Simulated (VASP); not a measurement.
# MnCoGe (P6_3/mmc) in VASP: a series of runs, part 3 of 3

VASP 6.6.1. Earlier steps stand in the parts before.

### 5 Single point, PBEsol, collinear spin, ferromagnetic start

Input file INCAR:

```
PREC = Accurate
ENCUT = 690
EDIFF = 1E-6
ISMEAR = -1
SIGMA = 0.05
LREAL = False
LASPH = True
NELM = 200
ALGO = Normal
ISIF = 2
LWAVE = False
LCHARG = True
ISPIN = 2
MAGMOM = 0 0 1.5 1.5 3 3
LORBIT = 11
NUPDOWN = 9.0
LMAXMIX = 4
GGA = PS
LELF = True
LVHAR = True
NBANDS = 59
GGA_COMPAT = False
```

Input file KPOINTS:

```
regular mesh
0
Gamma
  6 6 5
```

Input file POSCAR:

```
MnCoGe
1.0
    4.0911399262      0.0000000000      0.0000000000
   -2.0455699631      3.5430311065      0.0000000000
    0.0000000000      0.0000000000      5.1438820000
Ge Co Mn
2 2 2
Direct
    0.3333333333      0.6666666667      0.2500000000
    0.6666666667      0.3333333333      0.7500000000
    0.6666666667      0.3333333333      0.2500000000
    0.3333333333      0.6666666667      0.7500000000
    0.0000000000      0.0000000000      0.5000000000
    0.0000000000      0.0000000000      0.0000000000
```

Potentials or basis: VASP PAW PBE potentials, release 64 (Ge_d, Co_sv, Mn_sv).

The run is started by

```
cat potpaw_PBE.64/Ge_d/POTCAR potpaw_PBE.64/Co_sv/POTCAR potpaw_PBE.64/Mn_sv/POTCAR > POTCAR
mpirun -np 1 vasp_std > vasp.out
```

OUTCAR:

```text
PREC = Accurate
   ENCUT = 690
   EDIFF = 1E-6
   ISMEAR = -1
   LREAL = False
   LASPH = True
   NELM = 200
   ISIF = 2
   ISPIN = 2
   LORBIT = 11
   NUPDOWN = 9.0
   GGA = PS

 ion  position               nearest neighbor table
   1  0.333  0.667  0.250-   3 2.36   3 2.36   3 2.36   4 2.57   4 2.57   5 2.69   6 2.69   6 2.69
                             5 2.69   6 2.69   5 2.69
   2  0.667  0.333  0.750-   4 2.36   4 2.36   4 2.36   3 2.57   3 2.57   5 2.69   6 2.69   5 2.69
                             6 2.69   5 2.69   6 2.69
   3  0.667  0.333  0.250-   1 2.36   1 2.36   1 2.36   2 2.57   2 2.57
   4  0.333  0.667  0.750-   2 2.36   2 2.36   2 2.36   1 2.57   1 2.57
   5  0.000  0.000  0.500-   6 2.57   6 2.57   1 2.69   2 2.69   1 2.69   2 2.69   2 2.69   1 2.69

   6  0.000  0.000  0.000-   5 2.57   5 2.57   1 2.69   2 2.69   1 2.69   2 2.69   2 2.69   1 2.69

  LATTYP: Found a hexagonal cell.
 ALAT       =     4.0911399262
 C/A-ratio  =     1.2573224316

  Lattice vectors:

 A1 = (   4.0911399262,   0.0000000000,   0.0000000000)
 A2 = (  -2.0455699631,   3.5430311065,   0.0000000000)
 A3 = (   0.0000000000,   0.0000000000,   5.1438820000)

Analysis of symmetry for initial positions (statically):
=====================================================================
 Subroutine PRICEL returns:
 Original cell was already a primitive cell.

 Routine SETGRP: Setting up the symmetry group for a
 hexagonal supercell.

 Subroutine GETGRP returns: Found 24 space group operations
 (whereof 12 operations were pure point group operations)
 out of a pool of 24 trial point group operations.

The static configuration has the point symmetry D_3d.
 The point group associated with its full space group is D_6h.

Analysis of symmetry for dynamics (positions and initial velocities):
=====================================================================
 Subroutine PRICEL returns:
 Original cell was already a primitive cell.

 Routine SETGRP: Setting up the symmetry group for a
 hexagonal supercell.

 Subroutine GETGRP returns: Found 24 space group operations
 (whereof 12 operations were pure point group operations)
 out of a pool of 24 trial point group operations.

The dynamic configuration has the point symmetry D_3d.
 The point group associated with its full space group is D_6h.

Analysis of structural, dynamic, and magnetic symmetry:
=====================================================================
 Subroutine PRICEL returns:
 Original cell was already a primitive cell.

 Routine SETGRP: Setting up the symmetry group for a
 hexagonal supercell.

 Subroutine GETGRP returns: Found 24 space group operations
 (whereof 12 operations were pure point group operations)
 out of a pool of 24 trial point group operations.

The overall configuration has the point symmetry D_3d.
 The point group associated with its full space group is D_6h.

 Subroutine INISYM returns: Found 24 space group operations
 (whereof 12 operations are pure point group operations),
 and found     1 'primitive' translations

----------------------------------------------------------------------------------------

                                     Primitive cell

  volume of cell :      74.5608

  direct lattice vectors                    reciprocal lattice vectors
     4.091139926  0.000000000  0.000000000     0.244430652  0.141122103  0.000000000
    -2.045569963  3.543031106  0.000000000     0.000000000  0.282244206  0.000000000
     0.000000000  0.000000000  5.143882000     0.000000000  0.000000000  0.194405704

[... 97 lines left out ...]
   PSTRESS=    0.0 pullay stress
   NELECT =      92.0000    total number of electrons
   NUPDOWN=       9.0000    fix difference up-down
   EMIN   =  10.00;   EMAX   =-10.00  energy-range for DOS
   EFERMI =   0.00;   METHOD = LEGACY
   ISMEAR =    -1;   SIGMA  =   0.05  broadening in eV -4-tet -1-fermi 0-gaus
   EFERMI_NEDOS =   21; number of points for ismear=-14 and -15
   IALGO  =     38    algorithm
   IMIX   =      4    mixing-type and parameters
     AMIX     =   0.40;   BMIX     =  1.00
     AMIX_MAG =   1.60;   BMIX_MAG =  1.00
  volume/ion in A,a.u.               =      12.43        83.86
  Fermi-wavevector in a.u.,A,eV,Ry     =   1.755904  3.318177 41.949449  3.083198
  Thomas-Fermi vector in A             =   2.825558
   LORBIT       =     11    0 simple, 1 ext, 2 COOP (PROOUT), +10 PAW based schemes
   GGA     = PS    functional components
   LHFCALC =     F    Hartree Fock is set to
   AEXX    =    0.0000 exact exchange contribution
   IVDW    =     0    specifies the selected vdW correction
   LEPSILON=     F    determine dielectric tensor
   LRPA    =     F    only Hartree local field effects (RPA)
 spin polarized calculation
  energy-cutoff  :      690.00
  volume of cell :       74.56
 maximum number of plane-waves:      3089
 NGX is ok and might be reduce to    36
   NGX = 17   NGY = 17   NGZ = 23

 number of electron      92.0000067 magnetization       9.0000008

 Free energy of the ion-electron system (eV)
  ---------------------------------------------------
  ext. energy  EPLUGINS =         0.00000000
  ---------------------------------------------------
  free energy    TOTEN  =       -45.80025800 eV

  energy without entropy =      -45.77147579  energy(sigma->0) =      -45.78586689

 E-fermi :  11.0445     XC(G=0): -13.4115

 val. band max:       11.8567018543   @ k =   0.1667   0.0000   0.0000
 cond. band min:      11.0710346721   @ k =   0.3333   0.3333   0.0000
 fundamental gap:     -0.7856671821
 Fermi energy:        11.8688936448

 spin component 1

 k-point     1 :       0.0000    0.0000    0.0000
  band No.  band energies     occupation
      1     -83.7882      1.00000
      2     -83.7879      1.00000
      3     -69.1665      1.00000
      4     -69.1334      1.00000
      5     -47.2443      1.00000
      6     -47.2397      1.00000
[... 1270 lines left out ...]
     57      18.7787      0.00000
     58      19.3083      0.00000
 Fermi energy:        11.0445186145

 spin component 2

 k-point     1 :       0.0000    0.0000    0.0000
  band No.  band energies     occupation
      1     -82.4981      1.00000
      2     -82.4977      1.00000
      3     -65.5824      1.00000
      4     -65.5463      1.00000
      5     -45.9980      1.00000
      6     -45.9980      1.00000
[... 1270 lines left out ...]
     57      19.6383      0.00000
     58      20.1839      0.00000
 [bands above 58 left out]

------------------------ aborting loop because EDIFF is reached ----------------------------------------

  FORCE on cell =-STRESS in cart. coord.  units (eV):
  Direction    XX          YY          ZZ          XY          YZ          ZX
  --------------------------------------------------------------------------------------
  -------------------------------------------------------------------------------------
  Total       -1.6972909     -1.6972909      1.6151067      0.0000000     -0.0000000      0.0000000
  in kB      -36.4717471    -36.4717471     34.7057553      0.0000000     -0.0000000      0.0000000
  external PRESSURE =     -12.7459130 kB  Pullay stress =       0.0000000 kB

 VOLUME and BASIS-vectors are now :
 -----------------------------------------------------------------------------
  energy-cutoff  :      690.00
  volume of cell :       74.56
      direct lattice vectors                 reciprocal lattice vectors
     4.091139926  0.000000000  0.000000000     0.244430652  0.141122103  0.000000000
    -2.045569963  3.543031106  0.000000000     0.000000000  0.282244206  0.000000000
     0.000000000  0.000000000  5.143882000     0.000000000  0.000000000  0.194405704

 POSITION                                       TOTAL-FORCE (eV/Angst)
 -----------------------------------------------------------------------------------
     -0.00000      2.36202      1.28597         0.000000     -0.000000      0.000000
      2.04557      1.18101      3.85791         0.000000      0.000000      0.000000
      2.04557      1.18101      1.28597        -0.000000     -0.000000      0.000000
     -0.00000      2.36202      3.85791        -0.000000     -0.000000      0.000000
      0.00000      0.00000      2.57194        -0.000000     -0.000000      0.000000
      0.00000      0.00000      0.00000        -0.000000     -0.000000      0.000000
 -----------------------------------------------------------------------------------
    total drift:                                0.000000     -0.000000      0.000000

  FREE ENERGIE OF THE ION-ELECTRON SYSTEM (eV)
  ---------------------------------------------------
  free  energy   TOTEN  =       -45.8002580045 eV

  energy  without entropy=      -45.7714757855  energy(sigma->0) =      -45.78586689

 total charge

# of ion       s       p       d       tot
------------------------------------------
    1        1.087   1.318  10.106  12.510
    2        1.087   1.318  10.106  12.510
    3        2.219   6.104   6.848  15.170
    4        2.219   6.104   6.848  15.170
    5        2.172   6.046   4.714  12.932
    6        2.172   6.046   4.714  12.932
--------------------------------------------------
tot         10.956  26.936  43.334  81.225

 magnetization (x)

# of ion       s       p       d       tot
------------------------------------------
    1       -0.005  -0.067   0.014  -0.057
    2       -0.005  -0.067   0.014  -0.057
    3       -0.001   0.006   1.074   1.079
    4       -0.001   0.006   1.074   1.079
    5        0.015   0.016   3.156   3.187
    6        0.015   0.016   3.156   3.187
--------------------------------------------------
tot          0.019  -0.089   8.488   8.417
```

It took 7.9 min on 1 thread of Intel Xeon Platinum 8259CL at 2.50GHz (Skylake/Cascade Lake), shared host; peak memory 0.42 GiB.

What came out:

```
Free energy                                           : -45.8003 eV
Pressure                                              : -1.3 GPa
Net moment                                            : 9.00 μB per cell
Site moments                                          : Ge -0.06; Co +1.08; Mn +3.19 μB
Valence electrons inside the program's atomic spheres : Ge 12.51; Co 15.17; Mn 12.93
```

Caveat: the stress differs along the axes, from -4 to 3 GPa; the PAW data sets were made with another functional, which shifts forces and pressure a little; the total moment is fixed, so each spin has its own Fermi level and the state may be an excited one.

### 6 Single point, PBEsol, collinear spin, ferromagnetic start

Input file INCAR:

```
SYSTEM = MnCoGe
PREC = Accurate ; ENCUT = 690
EDIFF = 1E-6 ; ISMEAR = -1
SIGMA = 0.05 ; LREAL = .False.
LASPH = .True. ; NELM = 200
ALGO = Normal ; ISIF = 2
LWAVE = .False. ; LCHARG = .True.
ISPIN = 2 ; MAGMOM = 0 0 3 3 6 6
LORBIT = 11 ; NUPDOWN = 18.0
LMAXMIX = 4 ; GGA = PS
LELF = .True. ; LVHAR = .True.
NBANDS = 59 ; GGA_COMPAT = .False.
```

Input file KPOINTS:

```
regular mesh
0
Gamma
  6 6 5
  0 0 0
```

POSCAR is that of step 5.

Potentials or basis: VASP PAW PBE potentials, release 64 (Ge_d, Co_sv, Mn_sv).

The run is started by

```
cat potpaw_PBE.64/Ge_d/POTCAR potpaw_PBE.64/Co_sv/POTCAR potpaw_PBE.64/Mn_sv/POTCAR > POTCAR
mpirun -np 1 vasp_std > vasp.out
```

Run time: 4.2 min. Hardware: 1 thread of Intel Xeon Platinum 8488C (Sapphire Rapids), shared host; peak memory 0.42 GiB.

It converged, with:

```yaml
Free_energy: -31.2533 eV
Pressure: 58.6 GPa
Net_moment: 18.00 μB per cell
Site_moments: Ge +0.68; Co +2.65; Mn +4.20 μB
Valence_electrons_inside_the_program's_atomic_spheres: Ge 12.73; Co 14.98; Mn 12.91
```

Stress tensor (GPa, compression positive):
```
62.08  0.00  0.00
 0.00 62.08  0.00
 0.00  0.00 51.55
```

Caveat: the stress differs along the axes, from 52 to 62 GPa; the PAW data sets were made with another functional, which shifts forces and pressure a little; the total moment is fixed, so each spin has its own Fermi level and the state may be an excited one.

### 7 Overview

| fixed moment (μB) | pressure (GPa) | moment (μB) |
| --- | --- | --- |
| 15.0 | 34.0 | 15.00 |
| 12.0 | 14.5 | 12.00 |
| 3.0 | -13.0 | 3.00 |
| 9.0 | -1.3 | 9.00 |
| 18.0 | 58.6 | 18.00 |

Alike in all rows: task single point; level PBEsol; potentials or basis VASP PAW PBE potentials, release 64 (Ge_d, Co_sv, Mn_sv); spin collinear, ferromagnetic start; cell as given; k mesh 6 × 6 × 5; cutoff (eV) 690; smearing fermi-dirac 0.05 eV.

Caveats: the PAW data sets were made with another functional, which shifts forces and pressure a little; the total moment is fixed, so each spin has its own Fermi level and the state may be an excited one; the stress differs along the axes, from 31 to 36 GPa (at least some runs); the cell stands under pressure (at least some runs); the cell stands under tension (at least some runs); the stress differs along the axes, from -4 to 3 GPa (at least some runs); the stress differs along the axes, from 52 to 62 GPa (at least some runs).

Absolute energies hang on the potentials; compare differences alone.
